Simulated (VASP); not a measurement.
# MgO (Periclase): excitons from the Bethe-Salpeter equation

Wanted: the lowest vertical excitons of MgO (Periclase) and its absorption. The cell is of the rock-salt type, one of the forms listed for this formula. The start is a cell from a database of measured crystal structures.

Calculated with VASP 6.6.1; PBE; plane waves and PAW (Mg_GW, O_GW), in the first sound run; inputs show where later runs differ.

**What experiment says.**

For MgO, rocksalt (bulk crystal), “Electronic structure of alkaline earth and post-transition metal oxides” (2009, arxiv:0908.1581) quotes earlier work: band gap (literature experimental gap) 7.83 eV [Literature value based on experiment; other listed experimental values range from 7.7 to …].

The database entry behind the starting cell differs from later determinations by our own check (about 0.1 % long), so it need not match the best structure at ambient conditions.

## (1) Starting point

It takes space group Fm-3m (No. 225, cubic). Conventional cell: a = 4.217 Å, b = 4.217 Å, c = 4.217 Å, α = 90.00°, β = 90.00°, γ = 90.00°. Nearest to Mg lie 6 O at 2.11 Å. Nearest to O lie 6 Mg at 2.11 Å. Farther neighbours and most contacts between anions are not listed.

## (2) Ground state

The orbitals come from a self-consistent PBE run with a tight EDIFF and a narrow smearing. KPOINTS_OPT adds the bands along a path, which shows whether the mesh holds the band edges.

INCAR

```
SYSTEM = MgO
PREC = Accurate
ENCUT = 440
EDIFF = 1E-08
NELM = 100
ISMEAR = 0
SIGMA = 0.01
LREAL = .FALSE.
ALGO = Normal
GGA = PE
NBANDS = 10
LORBIT = 11
LWAVE = .TRUE.
LCHARG = .FALSE.
KPAR = 8
```

POSCAR

```
MgO
1.0
    0.0000000000      2.1085000000      2.1085000000
    2.1085000000      0.0000000000      2.1085000000
    2.1085000000      2.1085000000      0.0000000000
Mg O
1 1
Direct
    0.0000000000      0.0000000000      0.0000000000
    0.5000000000      0.5000000000      0.5000000000
```

KPOINTS

```
Automatic mesh
0
Gamma
4 4 4
0 0 0
```

KPOINTS_OPT

```
Line mode
12
Line-mode
Reciprocal
  0.00000000   0.00000000   0.00000000 GAMMA
  0.50000000   0.00000000   0.50000000 X

  0.50000000   0.00000000   0.50000000 X
  0.50000000   0.25000000   0.75000000 W

  0.50000000   0.25000000   0.75000000 W
  0.37500000   0.37500000   0.75000000 K

  0.37500000   0.37500000   0.75000000 K
  0.00000000   0.00000000   0.00000000 GAMMA

  0.00000000   0.00000000   0.00000000 GAMMA
  0.50000000   0.50000000   0.50000000 L

  0.50000000   0.50000000   0.50000000 L
  0.62500000   0.25000000   0.62500000 U

  0.62500000   0.25000000   0.62500000 U
  0.50000000   0.25000000   0.75000000 W

  0.50000000   0.25000000   0.75000000 W
  0.50000000   0.50000000   0.50000000 L

  0.50000000   0.50000000   0.50000000 L
  0.37500000   0.37500000   0.75000000 K

  0.62500000   0.25000000   0.62500000 U
  0.50000000   0.00000000   0.50000000 X
```

The projector-augmented-wave data sets are Mg_GW and O_GW (PBE family, release 64).

Started as:

```
mpirun -np 8 vasp_std
```

Log:

```text
[banner, memory and clock lines left out]
running    8 mpi-ranks, on    1 nodes
 distrk:  each k-point on    1 cores,    8 groups
 distr:  one band on    1 cores,    1 groups

 POSCAR found type information on POSCAR MgO
 POSCAR found :  2 types and       2 ions
|                                                                             |
|           W    W    AA    RRRRR   N    N  II  N    N   GGGG   !!!           |
|           W    W   A  A   R    R  NN   N  II  NN   N  G    G  !!!           |
|           W    W  A    A  R    R  N N  N  II  N N  N  G       !!!           |
|           W WW W  AAAAAA  RRRRR   N  N N  II  N  N N  G  GGG   !            |
|           WW  WW  A    A  R   R   N   NN  II  N   NN  G    G                |
|           W    W  A    A  R    R  N    N  II  N    N   GGGG   !!!           |
|                                                                             |
|     For optimal performance we recommend to set                             |
|       NCORE = 2 up to number-of-cores-per-socket                            |
|     NCORE specifies how many cores store one orbital (NPAR=cpu/NCORE).      |
|     This setting can greatly improve the performance of VASP for DFT.       |
|     The default, NCORE=1 might be grossly inefficient on modern             |
|     multi-core architectures or massively parallel machines. Do your        |
|     Unfortunately you need to use the default for GW and RPA                |
|     calculations (for HF NCORE is supported but not extensively tested      |
|     yet).                                                                   |
|                                                                             |

 LDA part: xc-table for (Slater+PW92), standard interpolation
 POSCAR, INCAR and KPOINTS ok, starting setup
 FFT: planning ... GRIDC
 FFT: planning ... GRID_SOFT
 FFT: planning ... GRID
 WAVECAR not read
 entering main loop
       N       E                     dE             d eps       ncg     rms          rms(c)
DAV:   1     0.380786457651E+02    0.38079E+02   -0.47079E+03   160   0.674E+02
DAV:   2    -0.118403672487E+02   -0.49919E+02   -0.48010E+02   174   0.218E+02
DAV:   3    -0.134628319953E+02   -0.16225E+01   -0.16193E+01   224   0.359E+01
DAV:   4    -0.134715810964E+02   -0.87491E-02   -0.87478E-02   190   0.290E+00
DAV:   5    -0.134716836548E+02   -0.10256E-03   -0.10253E-03   194   0.294E-01    0.713E+00
DAV:   6    -0.119303609803E+02    0.15413E+01   -0.89720E+00   230   0.280E+01    0.233E+00
DAV:   7    -0.119128419095E+02    0.17519E-01   -0.50324E-02   182   0.318E+00    0.136E+00
DAV:   8    -0.119058767899E+02    0.69651E-02   -0.28699E-02   182   0.296E+00    0.168E-01
DAV:   9    -0.119058500052E+02    0.26785E-04   -0.25607E-03   236   0.603E-01    0.833E-02
DAV:  10    -0.119058637008E+02   -0.13696E-04   -0.52562E-04   174   0.263E-01    0.716E-03
DAV:  11    -0.119058639267E+02   -0.22595E-06   -0.54376E-06   196   0.251E-02    0.321E-03
DAV:  12    -0.119058638921E+02    0.34603E-07   -0.34462E-07   182   0.648E-03    0.149E-03
DAV:  13    -0.119058638232E+02    0.68920E-07   -0.18156E-07   208   0.480E-03    0.747E-05
DAV:  14    -0.119058637984E+02    0.24834E-07   -0.90112E-10   114   0.393E-04    0.151E-05
DAV:  15    -0.119058637929E+02    0.55010E-08   -0.13578E-10   104   0.184E-04
   1 F= -.11905864E+02 E0= -.11905864E+02  d E =-.592685E-76
 Start KPOINTS_OPT (optional k-point list driver)
k-point batch [1-8\120]
       N       E                     dE             ncg
DAV:   1     0.312454837012E+03   -0.29526E+03      160
DAV:   2    -0.863316820464E+02   -0.39879E+03      178
DAV:   3    -0.103930062506E+03   -0.17598E+02      228
DAV:   4    -0.103991880868E+03   -0.61818E-01      184
DAV:   5    -0.103992377800E+03   -0.49693E-03      202
DAV:   6    -0.103992385020E+03   -0.72199E-05      192
DAV:   7    -0.103992385113E+03   -0.92708E-07      218
DAV:   8    -0.103992385114E+03   -0.98802E-09      200
[...]
k-point batch [113-120\120]
       N       E                     dE             ncg
DAV:   1     0.129839011548E+03   -0.27168E+04      184
DAV:   2    -0.149583054431E+03   -0.27942E+03      176
DAV:   3    -0.158534018635E+03   -0.89510E+01      202
DAV:   4    -0.158582437153E+03   -0.48419E-01      224
DAV:   5    -0.158582620420E+03   -0.18327E-03      208
DAV:   6    -0.158582621219E+03   -0.79888E-06      232
DAV:   7    -0.158582621219E+03   -0.33060E-09      212
 writing wavefunctions
```

Run time: 1.8 s. Hardware: 8 MPI ranks of Intel Xeon 6975P-C (Granite Rapids), shared host; peak memory 0.9 GiB; 9.4 s of CPU time.

The logs omit lines about the potential files and the build; timing stands in the text.

From OUTCAR (step 2):

```text
ion  position               nearest neighbor table
   1  0.000  0.000  0.000-   2 2.11   2 2.11   2 2.11   2 2.11   2 2.11   2 2.11
   2  0.500  0.500  0.500-   1 2.11   1 2.11   1 2.11   1 2.11   1 2.11   1 2.11

  LATTYP: Found a face centered cubic cell.
 ALAT       =     4.2170000000

 Subroutine GETGRP returns: Found 48 space group operations
 (whereof 48 operations were pure point group operations)

The static configuration has the point symmetry O_h .

 Found      8 irreducible k-points:

   k-points           NKPTS =      8   k-points in BZ     NKDIM =      8   number of bands    NBANDS=     10

   dimension x,y,z NGX =    20 NGY =   20 NGZ =   20
   dimension x,y,z NGXF=    40 NGYF=   40 NGZF=   40

   ENCUT  =  440.0 eV  32.34 Ry    5.69 a.u.   5.10  5.10  5.10*2*pi/ulx,y,z

   NELECT =       8.0000    total number of electrons

 k-points in reciprocal lattice and weights: Automatic mesh
   0.00000000  0.00000000  0.00000000       0.016
   0.25000000  0.00000000  0.00000000       0.125
   0.50000000  0.00000000  0.00000000       0.062
   0.25000000  0.25000000  0.00000000       0.094
   0.50000000  0.25000000  0.00000000       0.375
  -0.25000000  0.25000000  0.00000000       0.188
   0.50000000  0.50000000  0.00000000       0.047
  -0.25000000  0.50000000  0.25000000       0.094

 average (electrostatic) potential at core
       1 -35.0804       2 -69.6042

 E-fermi :   3.3024

 k-point     1 :       0.0000    0.0000    0.0000
  band No.  band energies     occupation
      1     -14.0781      2.00000
      2       3.1730      2.00000
      3       3.1730      2.00000
      4       3.1730      2.00000
      5       7.8564      0.00000
      6      18.9482      0.00000
      7      18.9482      0.00000
      8      18.9482      0.00000
      9      22.8558      0.00000
    ...

 k-point     2 :       0.2500    0.0000    0.0000
  band No.  band energies     occupation
      1     -13.4931      2.00000
      2       0.5198      2.00000
      3       2.8373      2.00000
      4       2.8373      2.00000
      5      10.2219      0.00000
      6      15.7187      0.00000
      7      19.7684      0.00000
      8      19.7684      0.00000
      9      23.2214      0.00000
    ...

 k-point     3 :       0.5000    0.0000    0.0000
  band No.  band energies     occupation
      1     -12.8016      2.00000
      2      -1.4337      2.00000
      3       2.5262      2.00000
      4       2.5262      2.00000
      5      11.0395      0.00000
      6      15.7336      0.00000
      7      19.3904      0.00000
      8      19.3904      0.00000
      9      23.9698      0.00000
    ...

  Total       -0.0307449     -0.0307449     -0.0307449      0.0000000      0.0000000     -0.0000000
  in kB       -2.6274438     -2.6274438     -2.6274438      0.0000000      0.0000000     -0.0000000
  external PRESSURE =      -2.6274438 kB  Pullay stress =       0.0000000 kB

  energy-cutoff  :      440.00
  volume of cell :       18.75
      direct lattice vectors                 reciprocal lattice vectors
     0.000000000  2.108500000  2.108500000    -0.237135404  0.237135404  0.237135404
     2.108500000  0.000000000  2.108500000     0.237135404 -0.237135404  0.237135404
     2.108500000  2.108500000  0.000000000     0.237135404  0.237135404 -0.237135404

 POSITION                                       TOTAL-FORCE (eV/Angst)
 -----------------------------------------------------------------------------------
      0.00000      0.00000      0.00000         0.000000     -0.000000     -0.000000
      2.10850      2.10850      2.10850        -0.000000      0.000000      0.000000
 -----------------------------------------------------------------------------------
    total drift:                                0.000000      0.000000      0.000000

  FREE ENERGIE OF THE ION-ELECTRON SYSTEM (eV)
  ---------------------------------------------------
  free  energy   TOTEN  =       -11.9058637929 eV

  energy  without entropy=      -11.9058637929  energy(sigma->0) =      -11.90586379

 total charge
# of ion       s       p       d       tot
------------------------------------------
    1        0.145   0.178   0.079   0.402
    2        1.520   3.519   0.000   5.039
--------------------------------------------------
tot          1.665   3.697   0.079   5.441

[... 3 further parts left out ...]
```

Numbers from this step:

| Item | Value |
| --- | --- |
| free energy (TOTEN) | -11.91 eV |
| Fermi energy | 3.302 eV |
| pressure | -0.2627 GPa |
| least gap on mesh and path | 4.683 eV |
| least direct gap on mesh and path | 4.683 eV |

The highest empty bands on the path are converged less tightly, to about 0.1 eV. The electronic bands at the labelled points (eV, zero at the valence-band top; v1 is the highest filled band, c1 the lowest empty one):

```
          point     v3     v2     v1     c1     c2
              Γ   0.00   0.00   0.00   4.68  15.78
0.55 of the way  -2.88  -0.82  -0.82   8.40  10.80
              X  -4.07  -1.34  -1.34   9.11   9.91
0.55 of the way  -3.72  -1.98  -1.59  10.13  10.94
              W  -2.95  -2.95  -1.76  11.62  11.62
0.45 of the way  -3.32  -2.70  -1.50  10.74  11.88
              K  -3.48  -2.70  -1.14  10.07  11.72
0.45 of the way  -3.14  -1.39  -0.46   8.50  11.85
              Γ   0.00   0.00   0.00   4.68  15.78
0.55 of the way  -2.95  -0.38  -0.38   7.25  12.41
              L  -4.61  -0.65  -0.65   7.87  12.56
0.45 of the way  -4.21  -1.57  -0.81   9.05  12.31
              U  -3.48  -2.70  -1.14  10.07  11.72
0.45 of the way  -3.37  -2.69  -1.40  10.55  11.83
              W  -2.95  -2.95  -1.76  11.62  11.62
0.45 of the way  -3.88  -2.08  -1.05   9.89  12.09
              L  -4.61  -0.65  -0.65   7.87  12.56
0.45 of the way  -4.21  -1.57  -0.81   9.05  12.31
              K  -3.48  -2.70  -1.14  10.07  11.72
      jump to U  -3.48  -2.70  -1.14  10.07  11.72
0.45 of the way  -3.89  -1.87  -1.28   9.54  10.53
              X  -4.07  -1.34  -1.34   9.11   9.91
```

Of the projections kept (Mg, O), the largest for each band there; the rest of the weight can lie on other orbitals:

```
point      v3      v2      v1       c1       c2
    Γ  O 0.98  O 0.98  O 0.98   O 0.54  Mg 1.00
    X  O 0.84  O 0.93  O 0.93  Mg 1.00  Mg 0.89
    W  O 0.87  O 0.87  O 0.89   O 0.68   O 0.68
    K  O 0.86  O 0.86  O 0.94  Mg 0.68  Mg 0.67
    Γ  O 0.98  O 0.98  O 0.98   O 0.54  Mg 1.00
    L  O 0.79  O 0.96  O 0.96  Mg 0.60   O 0.72
```

The electronic bands as a text plot (rows in eV, shown from -4.6 to 9.7 only):

```
    9.4 |      ++ ++        +                        +     +   ++
    8.8 |     +  +                          +         +   +
    8.2 |    +               +             +           + +
    7.6 |                     +        ++++             +
    7.0 |   +                         +
    6.4 |                      +     +
    5.8 |  +                        +
    5.2 | +                     +  +
    4.6 |+                       ++
    4.1 |
    3.5 |
    2.9 |
    2.3 |
    1.7 |
    1.1 |
    0.5 |
   -0.1 |***                  *********
   -0.7 | * ***           ***** *  *   *******       ********
   -1.3 |  *   *****   ***   * *    *      ** ***  ** *   *  ****
   -1.9 |   *      ****     *        *       *   **  *     *   *
   -2.5 |            * *****  *               **** **       ***
   -3.1 |    **      ***     *        *         ****
   -3.7 |      **  **   *****          *     ***    *       ****
   -4.3 |        **                     *****        *******    *
         Γ       X    W  K        Γ      L     U  W     L   K|U X
```

The cell has a gap of 4.68 eV on mesh and path.

## (3) Empty bands

ALGO = Exact makes the empty bands from the converged ground state in one step. LOPTICS writes the k-derivatives of the orbitals (WAVEDER), which give the long-wavelength limit of the screening.

INCAR

```
SYSTEM = MgO
PREC = Accurate
ENCUT = 440
ISMEAR = 0
SIGMA = 0.01
LREAL = .FALSE.
GGA = PE
NBANDS = 48
ALGO = Exact
NELM = 1
LWAVE = .TRUE.
LCHARG = .FALSE.
LOPTICS = .TRUE.
NEDOS = 1000
CSHIFT = 0.1
```

POSCAR is that of step 2.

KPOINTS is that of step 2.

Started as:

```
mpirun -np 8 vasp_std
```

Log:

```text
[banner, memory and clock lines left out]
running    8 mpi-ranks, on    1 nodes
 distrk:  each k-point on    8 cores,    1 groups
 distr:  one band on    1 cores,    8 groups

 POSCAR found type information on POSCAR MgO
 POSCAR found :  2 types and       2 ions
 [... a notice as in an earlier step ...]

 LDA part: xc-table for (Slater+PW92), standard interpolation
 found WAVECAR, reading the header
  number of bands has changed, file:    10 present:    48
  trying to continue reading WAVECAR, but it might fail
 POSCAR, INCAR and KPOINTS ok, starting setup
 FFT: planning ... GRIDC
 FFT: planning ... GRID_SOFT
 FFT: planning ... GRID
 reading WAVECAR
 random initialization beyond band           10
 the WAVECAR file was read successfully
 initial charge from wavefunction
 entering main loop
       N       E                     dE             d eps       ncg     rms          rms(c)
DIA:   1    -0.119058637915E+02   -0.11906E+02    0.00000E+00     0   0.000E+00
   1 F= -.11905864E+02 E0= -.11905864E+02  d E =-.839152E-21
 writing wavefunctions
 optical routines
 imaginary and real dielectric function
 recalculating local potential from charge density
 direction            1
 direction            2
 direction            3
```

Run time: 1.2 s. Hardware: 8 MPI ranks; peak memory 0.83 GiB; 4.8 s of CPU time.

OUTCAR, selected parts (step 3):

```text
The static configuration has the point symmetry O_h .

 Found      8 irreducible k-points:

   k-points           NKPTS =      8   k-points in BZ     NKDIM =      8   number of bands    NBANDS=     48

   NELECT =       8.0000    total number of electrons

 E-fermi :   3.2365

 k-point     2 :       0.2500    0.0000    0.0000
  band No.  band energies     occupation
      1     -13.4931      2.00000
      2       0.5199      2.00000
      3       2.8373      2.00000
      4       2.8373      2.00000
      5      10.2219      0.00000
      6      15.7187      0.00000
      7      19.7684      0.00000
      8      19.7684      0.00000
      9      23.2214      0.00000
    ...

  Total       -0.0308325     -0.0308325     -0.0308325     -0.0000000      0.0000000     -0.0000000
  in kB       -2.6349292     -2.6349292     -2.6349292     -0.0000000      0.0000000     -0.0000000
  external PRESSURE =      -2.6349292 kB  Pullay stress =       0.0000000 kB

 POSITION                                       TOTAL-FORCE (eV/Angst)
 -----------------------------------------------------------------------------------
      0.00000      0.00000      0.00000         0.000000      0.000000     -0.000000
      2.10850      2.10850      2.10850        -0.000000     -0.000000      0.000000
 -----------------------------------------------------------------------------------
    total drift:                                0.000000      0.000000      0.000000

  FREE ENERGIE OF THE ION-ELECTRON SYSTEM (eV)
  ---------------------------------------------------
  free  energy   TOTEN  =       -11.9058637915 eV

  energy  without entropy=      -11.9058637915  energy(sigma->0) =      -11.90586379

 plasma frequency squared (from intraband transitions) (eV^2)
  --------------------------------------------------------------------------------------
       0.000       0.000      -0.000
       0.000       0.000       0.000
      -0.000       0.000       0.000

[... 13 parts as in an earlier step ...]
```

The gap is read on the k-mesh alone, so it is an upper bound where the band edges lie off the mesh.

A gap read on the k-mesh alone can miss the band edges.

Numbers from this step:

- gap on the k-mesh: 4.683 eV
- least direct gap on the k-mesh: 4.683 eV

WAVECAR now holds 48 bands for 8 electrons. Its independent-particle dielectric tensor has xx, yy, zz = 3.4, 3.4, 3.4 on this mesh, which isn't tested for convergence in mesh or bands and lacks local fields.

(Part 1 of 3 ends here.)

[Lines on the potential files, build, host, timing and source positions are cut from VASP's logs without a mark.]

[Logs are printed without paths, hosts, clocks, repeated set-up lines and the standing remarks that a program may print on its own settings, such as how far it seeks lower states.]

[Hosts, paths, dates, database ids (printed as entryN), source tags and the programs' standing remarks are cut or masked in the printed files.]

[Pressures printed for these runs are not shown converged in the cutoff: they can be off by several GPa and have the wrong sign.]

[In band tables of VASP the shares of atoms and orbitals are scaled to a sum of 1 inside the atoms' spheres.]
